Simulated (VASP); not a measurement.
# Ir (Fm-3m) in VASP: further runs, part 2 of 2

VASP 6.6.1.

## 3. Single point, PBE, non-collinear spin, zero start, spin-orbit coupling

Input file INCAR:

```
PREC     = Accurate       # precision mode
ENCUT    = 520            # plane-wave cutoff, eV
EDIFF    = 1E-6           # SCF threshold, eV
ISMEAR   = -1             # smearing method
SIGMA    = 0.05           # smearing width, eV
LREAL    = False          # projectors in reciprocal space
LASPH    = True           # aspherical terms in the spheres
NELM     = 150            # most SCF steps
ALGO     = Normal         # electronic algorithm
ISIF     = 2              # what is computed and relaxed
LWAVE    = False          # write WAVECAR
LCHARG   = False          # write CHGCAR
LNONCOLLINEAR= True           # non-collinear magnetism
MAGMOM   = 0 0 0          # initial moments
LORBIT   = 11             # projections on sites
LSORBIT  = True           # spin-orbit coupling
GGA_COMPAT= False        
LORBMOM  = True         
LMAXMIX  = 4              # l up to which the mixer works
GGA      = PE             # functional
NBANDS   = 20             # bands
```

Input file KPOINTS:

```
Automatic mesh
0
Gamma
  13 13 13
```

Input file POSCAR:

```
Ir
1.0
    0.0000000000      1.9156000000      1.9156000000
    1.9156000000      0.0000000000      1.9156000000
    1.9156000000      1.9156000000      0.0000000000
Ir
1
Direct
    0.0000000000      0.0000000000      0.0000000000
```

Potentials or basis: VASP PAW PBE potentials, release 64 (Ir).

Started as:

```console
cat potpaw_PBE.64/Ir/POTCAR > POTCAR
mpirun -np 1 vasp_ncl > vasp.out
```

OUTCAR:

```text
PREC = Accurate
   ENCUT = 520
   EDIFF = 1E-6
   ISMEAR = -1
   LREAL = False
   LASPH = True
   NELM = 150
   ISIF = 2
   LNONCOLLINEAR = True
   LORBIT = 11
   LSORBIT = True
   GGA = PE

 ion  position               nearest neighbor table
   1  0.000  0.000  0.000-

  LATTYP: Found a face centered cubic cell.
 ALAT       =     3.8312000000

  Lattice vectors:

 A1 = (   0.0000000000,   1.9156000000,   1.9156000000)
 A2 = (   1.9156000000,   0.0000000000,   1.9156000000)
 A3 = (   1.9156000000,   1.9156000000,   0.0000000000)

Analysis of symmetry for initial positions (statically):
=====================================================================
 Subroutine PRICEL returns:
 Original cell was already a primitive cell.

 Routine SETGRP: Setting up the symmetry group for a
 face centered cubic supercell.

 Subroutine GETGRP returns: Found 48 space group operations
 (whereof 48 operations were pure point group operations)
 out of a pool of 48 trial point group operations.

The static configuration has the point symmetry O_h .

Analysis of symmetry for dynamics (positions and initial velocities):
=====================================================================
 Subroutine PRICEL returns:
 Original cell was already a primitive cell.

 Routine SETGRP: Setting up the symmetry group for a
 face centered cubic supercell.

 Subroutine GETGRP returns: Found 48 space group operations
 (whereof 48 operations were pure point group operations)
 out of a pool of 48 trial point group operations.

The dynamic configuration has the point symmetry O_h .

Analysis of structural, dynamic, and magnetic symmetry:
=====================================================================
 Subroutine PRICEL returns:
 Original cell was already a primitive cell.

 Routine SETGRP: Setting up the symmetry group for a
 face centered cubic supercell.

 Subroutine GETGRP returns: Found 48 space group operations
 (whereof 48 operations were pure point group operations)
 out of a pool of 48 trial point group operations.

The overall configuration has the point symmetry O_h .

 Subroutine INISYM returns: Found 48 space group operations
 (whereof 48 operations are pure point group operations),
 and found     1 'primitive' translations

----------------------------------------------------------------------------------------

                                     Primitive cell

  volume of cell :      14.0587

  direct lattice vectors                    reciprocal lattice vectors
     0.000000000  1.915600000  1.915600000    -0.261014826  0.261014826  0.261014826
     1.915600000  0.000000000  1.915600000     0.261014826 -0.261014826  0.261014826
     1.915600000  1.915600000  0.000000000     0.261014826  0.261014826 -0.261014826

  length of vectors
     2.709067500  2.709067500  2.709067500     0.452090940  0.452090940  0.452090940

  position of ions in fractional coordinates (direct lattice)
     0.000000000  0.000000000  0.000000000

  ion indices of the primitive-cell ions
   primitive index   ion index
[... 96 lines left out ...]
  Thomas-Fermi vector in A             =   2.532839
   LORBIT       =     11    0 simple, 1 ext, 2 COOP (PROOUT), +10 PAW based schemes
   GGA     = PE    functional components
   LHFCALC =     F    Hartree Fock is set to
   AEXX    =    0.0000 exact exchange contribution
   IVDW    =     0    specifies the selected vdW correction
   LEPSILON=     F    determine dielectric tensor
   LRPA    =     F    only Hartree local field effects (RPA)
  energy-cutoff  :      520.00
  volume of cell :       14.06
 maximum number of plane-waves:       776
   NGX =  9   NGY =  9   NGZ =  9

 number of electron       9.0000000 magnetization       0.0000000      0.0000000      0.0000000

 number of electron       9.0000000 magnetization      -0.0000000     -0.0000000      0.0000000

 number of electron       9.0000000 magnetization       0.0000000      0.0000000     -0.0000000

 Free energy of the ion-electron system (eV)
  ---------------------------------------------------
  ext. energy  EPLUGINS =         0.00000000
  ---------------------------------------------------
  free energy    TOTEN  =        -9.20812958 eV

  energy without entropy =       -9.19572325  energy(sigma->0) =       -9.20192642

 E-fermi :  10.5772     XC(G=0): -14.0243

 val. band max:       10.5743700739   @ k =   0.4615   0.3846   0.0769
 cond. band min:      10.5866003126   @ k =   0.4615   0.1538   0.0769
 fundamental gap:      0.0122302386
 Fermi energy:        10.5771748738

 k-point     1 :       0.0000    0.0000    0.0000
  band No.  band energies     occupation
      1      -0.6680      1.00000
      2      -0.6680      1.00000
      3       6.2419      1.00000
      4       6.2419      1.00000
      5       6.2419      1.00000
      6       6.2419      1.00000
[... 541 lines left out ...]
     19      30.5224      0.00000
     20      30.5224      0.00000

 [... further k-points ...]

------------------------ aborting loop because EDIFF is reached ----------------------------------------

  FORCE on cell =-STRESS in cart. coord.  units (eV):
  Direction    XX          YY          ZZ          XY          YZ          ZX
  --------------------------------------------------------------------------------------
  -------------------------------------------------------------------------------------
  Total        1.1840924      1.1840924      1.1840924      0.0000000      0.0000000      0.0000000
  in kB      134.9434149    134.9434149    134.9434149      0.0000000      0.0000000      0.0000000
  external PRESSURE =     134.9434149 kB  Pullay stress =       0.0000000 kB

 VOLUME and BASIS-vectors are now :
 -----------------------------------------------------------------------------
  energy-cutoff  :      520.00
  volume of cell :       14.06
      direct lattice vectors                 reciprocal lattice vectors
     0.000000000  1.915600000  1.915600000    -0.261014826  0.261014826  0.261014826
     1.915600000  0.000000000  1.915600000     0.261014826 -0.261014826  0.261014826
     1.915600000  1.915600000  0.000000000     0.261014826  0.261014826 -0.261014826

 POSITION                                       TOTAL-FORCE (eV/Angst)
 -----------------------------------------------------------------------------------
      0.00000      0.00000      0.00000         0.000000      0.000000      0.000000
 -----------------------------------------------------------------------------------
    total drift:                                0.000000      0.000000      0.000000

  FREE ENERGIE OF THE ION-ELECTRON SYSTEM (eV)
  ---------------------------------------------------
  free  energy   TOTEN  =        -9.2081295808 eV

  energy  without entropy=       -9.1957232543  energy(sigma->0) =       -9.20192642

 orbital moment (x)

 # of ion     p       d       tot
 ----------------------------------------
  1         0.000  -0.000  -0.000
 ----------------------------------------
            0.000  -0.000  -0.000

 orbital moment (y)

 # of ion     p       d       tot
 ----------------------------------------
  1         0.000  -0.000  -0.000
 ----------------------------------------
            0.000  -0.000  -0.000

 orbital moment (z)

 # of ion     p       d       tot
 ----------------------------------------
  1         0.000   0.000   0.000
 ----------------------------------------
            0.000   0.000   0.000

 Spin-Orbit-Coupling matrix elements

 Ion:    1  E_soc:     -0.7646342
 l=   1
     0.0000000    -0.0391983    -0.0391983
    -0.0391983     0.0000000    -0.0391983
    -0.0391983    -0.0391983     0.0000000
 l=   2
     0.0000000    -0.0159009     0.0000000    -0.0159009    -0.0723399
    -0.0159009     0.0000000    -0.0542549    -0.0159009    -0.0180850
     0.0000000    -0.0542549     0.0000000    -0.0542549     0.0000000
    -0.0159009    -0.0159009    -0.0542549     0.0000000    -0.0180850
    -0.0723399    -0.0180850     0.0000000    -0.0180850     0.0000000
 l=   3
     0.0000000     0.0000000     0.0000000     0.0000000     0.0000000     0.0000000     0.0000000
     0.0000000     0.0000000     0.0000000     0.0000000     0.0000000     0.0000000     0.0000000
     0.0000000     0.0000000     0.0000000     0.0000000     0.0000000     0.0000000     0.0000000
     0.0000000     0.0000000     0.0000000     0.0000000     0.0000000     0.0000000     0.0000000
     0.0000000     0.0000000     0.0000000     0.0000000     0.0000000     0.0000000     0.0000000
     0.0000000     0.0000000     0.0000000     0.0000000     0.0000000     0.0000000     0.0000000
     0.0000000     0.0000000     0.0000000     0.0000000     0.0000000     0.0000000     0.0000000

 total charge

# of ion       s       p       d       tot
------------------------------------------
    1        0.677   0.762   6.987   8.426

 magnetization (x)

# of ion       s       p       d       tot
------------------------------------------
    1        0.000   0.000   0.000   0.000

 magnetization (y)

# of ion       s       p       d       tot
------------------------------------------
    1        0.000   0.000   0.000   0.000

 magnetization (z)

# of ion       s       p       d       tot
------------------------------------------
    1        0.000  -0.000  -0.000  -0.000
```

It took 19 s on 1 thread of Intel Xeon 6975P-C (Granite Rapids), shared host; peak memory 0.18 GiB.

Results:

```
Free energy                                           : -9.2081 eV
Pressure                                              : 13.5 GPa
Net moment                                            : 0.00 μB per cell
Valence electrons inside the program's atomic spheres : Ir 8.43
```

Moments on the atoms (μB; x, y, z):
```
Ir  0.00 0.00 0.00
```

Caveat: the pressure is far from zero, so the cell isn’t at rest at this level.
